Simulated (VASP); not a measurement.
# YSe (I4/mmm) in VASP: further runs, part 2 of 2

VASP 6.6.1. The steps go on from the part before.

## Step 3: Single point, r2SCAN (strain -0.030 along x and y, +0.030 along z)

File POSCAR:

```
YSe
1.0
    0.0000000000      2.7887500000      2.9612500000
    2.7887500000      0.0000000000      2.9612500000
    2.7887500000      2.7887500000      0.0000000000
Y Se
1 1
Direct
    0.0000000000      0.0000000000      0.0000000000
    0.5000000000      0.5000000000      0.5000000000
```

File INCAR.step1:

```
SYSTEM = YSe
PREC = Accurate
ENCUT = 520
ISMEAR = 0
SIGMA = 0.15
LREAL = .False.
LASPH = .True.
NELM = 80
NBANDS = 16
GGA = PE
ALGO = Normal
EDIFF = 1E-4
LWAVE = .True.
LCHARG = .False.
```

File INCAR.step2:

```
SYSTEM = YSe
PREC = Accurate
ENCUT = 520
EDIFF = 1E-6
ISMEAR = 0
SIGMA = 0.15
LREAL = .False.
LASPH = .True.
NELM = 80
ALGO = Normal
ISIF = 2
LWAVE = .False.
LCHARG = .False.
METAGGA = R2SCAN
LMIXTAU = .True.
NBANDS = 16
ISTART = 1
```

File KPOINTS:

```
regular mesh
0
Gamma
  14 14 14
  0 0 0
```

Potentials or basis: VASP PAW PBE potentials, release 64 (Y_sv, Se).

Launch:

```console
$ cat potpaw_PBE.64/Y_sv/POTCAR potpaw_PBE.64/Se/POTCAR > POTCAR
$ cp INCAR.step1 INCAR
$ mpirun -np 1 vasp_std > vasp.out
$ cp INCAR.step2 INCAR
$ mpirun -np 1 vasp_std > vasp.out
```

It took 21 min on 1 thread of Intel Xeon 8259CL, shared host; peak memory 0.35 GiB.

The run converged. Its results:

```
Free energy            : -38.5452 eV
Pressure               : 4.2 GPa
Band gap on the k mesh : zero (an odd number of electrons rules out a gap without spin polarisation)
```

Stress tensor (GPa, compression positive):
```
 8.12  0.00  0.00
 0.00  8.12  0.00
 0.00  0.00 -3.69
```

Levels at points of the mesh, in eV from the Fermi level:
| k point | band 6 | band 7 | band 8 | band 9 | band 10 | band 11 | band 12 | band 13 |
| --- | --- | --- | --- | --- | --- | --- | --- | --- |
| (0.00, 0.00, 0.00) | -3.61 | -3.46 | -3.46 | -0.60 | -0.05 | -0.05 | 0.14 | 0.73 |
| (0.50, 0.00, 0.00) | -7.44 | -5.45 | -5.45 | 1.84 | 2.37 | 2.51 | 2.64 | 5.51 |
| (0.50, 0.50, 0.00) | -6.23 | -4.23 | -4.23 | -2.29 | 1.63 | 3.07 | 3.35 | 3.35 |
| (0.50, 0.00, 0.50) | -5.92 | -4.49 | -4.48 | -2.27 | 1.72 | 3.00 | 3.07 | 3.55 |

Caveat: the cell differs from its parent crystal (strain -0.030 along x and y, +0.030 along z); the stress differs along the axes, from -4 to 8 GPa; the PAW data sets were made with another functional, which shifts forces and pressure a little; an odd number of electrons without spin polarisation forces a metal; a magnetic or distorted state may lie lower.

## Step 4: Single point, r2SCAN (strain +0.000 along x and y, -0.030 along z)

File POSCAR:

```
YSe
1.0
    0.0000000000      2.8750000000      2.7887500000
    2.8750000000      0.0000000000      2.7887500000
    2.8750000000      2.8750000000      0.0000000000
Y Se
1 1
Direct
    0.0000000000      0.0000000000      0.0000000000
    0.5000000000      0.5000000000      0.5000000000
```

INCAR.step1 is that of step 3.

Edit INCAR.step2 of step 3 so:

```diff
@@ -12,5 +12,7 @@
 LWAVE = .False.
-LCHARG = .False.
+LCHARG = .True.
 METAGGA = R2SCAN
 LMIXTAU = .True.
+LELF = .True.
+LVHAR = .True.
 NBANDS = 16
```

KPOINTS is that of step 3.

Launch:

```console
$ cat potpaw_PBE.64/Y_sv/POTCAR potpaw_PBE.64/Se/POTCAR > POTCAR
$ cp INCAR.step1 INCAR
$ mpirun -np 1 vasp_std > vasp.out
$ cp INCAR.step2 INCAR
$ mpirun -np 1 vasp_std > vasp.out
```

Run time: 19 min. Hardware: 1 thread of Intel Xeon 8259CL, shared host; peak memory 0.35 GiB.

The run converged. Its results:

```
Free energy            : -38.5965 eV
Pressure               : 3.5 GPa
Band gap on the k mesh : zero (an odd number of electrons rules out a gap without spin polarisation)
```

Stress tensor (GPa, compression positive):
```
1.17 0.00 0.00
0.00 1.17 0.00
0.00 0.00 8.05
```

Levels at points of the mesh, in eV from the Fermi level:
```
           k point  band 6  band 7  band 8  band 9  band 10  band 11  band 12  band 13
(0.00, 0.00, 0.00)   -3.54   -3.54   -3.46   -0.33    -0.33    -0.05     0.51     0.53
(0.50, 0.00, 0.00)   -7.43   -5.43   -5.43    1.86     2.38     2.50     2.58     5.63
(0.50, 0.50, 0.00)   -5.91   -4.50   -4.50   -2.27     1.82     2.89     3.32     3.32
(0.50, 0.00, 0.50)   -6.09   -4.37   -4.35   -2.27     1.69     2.98     3.25     3.44
```

Caveat: the cell differs from its parent crystal (strain +0.000 along x and y, -0.030 along z); the stress differs along the axes, from 1 to 8 GPa; the PAW data sets were made with another functional, which shifts forces and pressure a little; an odd number of electrons without spin polarisation forces a metal; a magnetic or distorted state may lie lower.

## Step 5: Single point, r2SCAN (strain -0.015 along x and y, +0.000 along z)

File POSCAR:

```
YSe
1.0
    0.0000000000      2.8318750000      2.8750000000
    2.8318750000      0.0000000000      2.8750000000
    2.8318750000      2.8318750000      0.0000000000
Y Se
1 1
Direct
    0.0000000000      0.0000000000      0.0000000000
    0.5000000000      0.5000000000      0.5000000000
```

File INCAR.step1:

```
  PREC = Accurate
  ENCUT = 520
  ISMEAR = 0
  SIGMA = 0.15
  LREAL = F
  LASPH = T
  NELM = 100
  NBANDS = 16
  GGA = PE
  ALGO = Normal
  EDIFF = 1E-4
  LWAVE = T
  LCHARG = F
```

File INCAR.step2:

```
  PREC = Accurate
  ENCUT = 520
  EDIFF = 1E-6
  ISMEAR = 0
  SIGMA = 0.15
  LREAL = F
  LASPH = T
  NELM = 100
  ALGO = Normal
  ISIF = 2
  LWAVE = F
  LCHARG = F
  METAGGA = R2SCAN
  LMIXTAU = T
  NBANDS = 16
  ISTART = 1
```

File KPOINTS:

```
Automatic mesh
0
Gamma
  14 14 14
```

Launch:

```console
$ cat potpaw_PBE.64/Y_sv/POTCAR potpaw_PBE.64/Se/POTCAR > POTCAR
$ cp INCAR.step1 INCAR
$ mpirun -np 1 vasp_std > vasp.out
$ cp INCAR.step2 INCAR
$ mpirun -np 1 vasp_std > vasp.out
```

Wall time 18 min (1 thread of Intel Xeon 8259CL, shared host); peak memory 0.35 GiB.

It converged, with:

```
Free energy            : -38.6118 eV
Pressure               : 3.3 GPa
Band gap on the k mesh : zero (an odd number of electrons rules out a gap without spin polarisation)
```

Stress tensor (GPa, compression positive):
```
4.32 0.00 0.00
0.00 4.32 0.00
0.00 0.00 1.14
```

Levels at points of the mesh, in eV from the Fermi level:
```
           k point  band 7  band 8  band 9  band 10  band 11  band 12
(0.00, 0.00, 0.00)   -3.50   -3.50   -0.33    -0.19    -0.19     0.52
(0.50, 0.00, 0.00)   -5.42   -5.42    1.87     2.42     2.47     2.56
(0.50, 0.50, 0.00)   -4.36   -4.36   -2.27     1.72     2.96     3.36
(0.50, 0.00, 0.50)   -4.43   -4.43   -2.27     1.76     2.93     3.29
```

Caveat: the cell differs from its parent crystal (strain -0.015 along x and y, +0.000 along z); the cell stands under pressure; the PAW data sets were made with another functional, which shifts forces and pressure a little; an odd number of electrons without spin polarisation forces a metal; a magnetic or distorted state may lie lower.

## Step 6: Single point, r2SCAN (strain +0.000 along x and y, -0.015 along z)

File POSCAR:

```
YSe
1.0
    0.0000000000      2.8750000000      2.8318750000
    2.8750000000      0.0000000000      2.8318750000
    2.8750000000      2.8750000000      0.0000000000
Y Se
1 1
Direct
    0.0000000000      0.0000000000      0.0000000000
    0.5000000000      0.5000000000      0.5000000000
```

File INCAR.step1:

```
SYSTEM = YSe
PREC = Accurate
ENCUT = 520
ISMEAR = 0
SIGMA = 0.15
LREAL = .FALSE.
LASPH = .TRUE.
NELM = 100
NBANDS = 16
GGA = PE
ALGO = Normal
EDIFF = 1E-4
LWAVE = .TRUE.
LCHARG = .FALSE.
```

File INCAR.step2:

```
SYSTEM = YSe
PREC = Accurate
ENCUT = 520
EDIFF = 1E-6
ISMEAR = 0
SIGMA = 0.15
LREAL = .FALSE.
LASPH = .TRUE.
NELM = 100
ALGO = Normal
ISIF = 2
LWAVE = .FALSE.
LCHARG = .FALSE.
METAGGA = R2SCAN
LMIXTAU = .TRUE.
NBANDS = 16
ISTART = 1
```

File KPOINTS:

```
regular mesh
0
G
  14 14 14
  0 0 0
```

Potentials or basis: VASP PAW PBE potentials, release 64 (Y_sv, Se).

Launch:

```console
$ cat potpaw_PBE.64/Y_sv/POTCAR potpaw_PBE.64/Se/POTCAR > POTCAR
$ cp INCAR.step1 INCAR
$ mpirun -np 1 vasp_std > vasp.out
$ cp INCAR.step2 INCAR
$ mpirun -np 1 vasp_std > vasp.out
```

Wall time 21 min (1 thread of Intel Xeon 8259CL, shared host); peak memory 0.35 GiB.

It converged, with:

| Property | Result |
| --- | --- |
| Free energy | -38.6229 eV |
| Pressure | 1.8 GPa |
| Band gap on the k mesh | zero (an odd number of electrons rules out a gap without spin polarisation) |

Stress tensor (GPa, compression positive):
```
0.81 0.00 0.00
0.00 0.81 0.00
0.00 0.00 3.92
```

Levels at points of the mesh, in eV from the Fermi level:
```csv
k point,band 7,band 8,band 9,band 10,band 11,band 12
"(0.00, 0.00, 0.00)",-3.54,-3.50,-0.27,-0.27,-0.14,0.55
"(0.50, 0.00, 0.00)",-5.39,-5.38,1.83,2.36,2.42,2.50
"(0.50, 0.50, 0.00)",-4.45,-4.45,-2.22,1.75,2.81,3.27
"(0.50, 0.00, 0.50)",-4.39,-4.39,-2.23,1.69,2.85,3.23
```

Caveat: the cell differs from its parent crystal (strain +0.000 along x and y, -0.015 along z); the PAW data sets were made with another functional, which shifts forces and pressure a little; an odd number of electrons without spin polarisation forces a metal; a magnetic or distorted state may lie lower.

## Step 7: Summary

```tsv
cell	gap on the mesh (eV)	pressure (GPa)
a = 4.036, b = 4.036, c = 3.944 Å, angles 60.8, 60.8, 58.5°, 2 atoms	none	5.3
a = 4.068, b = 4.068, c = 3.944 Å, angles 61.0, 61.0, 58.0°, 2 atoms	none	4.2
a = 4.005, b = 4.005, c = 4.066 Å, angles 59.5, 59.5, 61.0°, 2 atoms	none	3.5
a = 4.035, b = 4.035, c = 4.005 Å, angles 60.3, 60.3, 59.5°, 2 atoms	none	3.3
a = 4.035, b = 4.035, c = 4.066 Å, angles 59.8, 59.8, 60.5°, 2 atoms	none	1.8
```

Alike in all rows: task single point; level r2SCAN; potentials or basis VASP PAW PBE potentials, release 64 (Y_sv, Se); no spin polarisation; k mesh 14 × 14 × 14; cutoff (eV) 520; smearing gaussian 0.15 eV.

Caveats: the PAW data sets were made with another functional, which shifts forces and pressure a little; an odd number of electrons without spin polarisation forces a metal; a magnetic or distorted state may lie lower; the stress differs along the axes, from -1 to 9 GPa (at least some runs); the stress differs along the axes, from -4 to 8 GPa (at least some runs); the stress differs along the axes, from 1 to 8 GPa (at least some runs); the cell stands under pressure (at least some runs).

Total energies depend on the potentials used, so only differences within one code and one set of settings carry meaning.
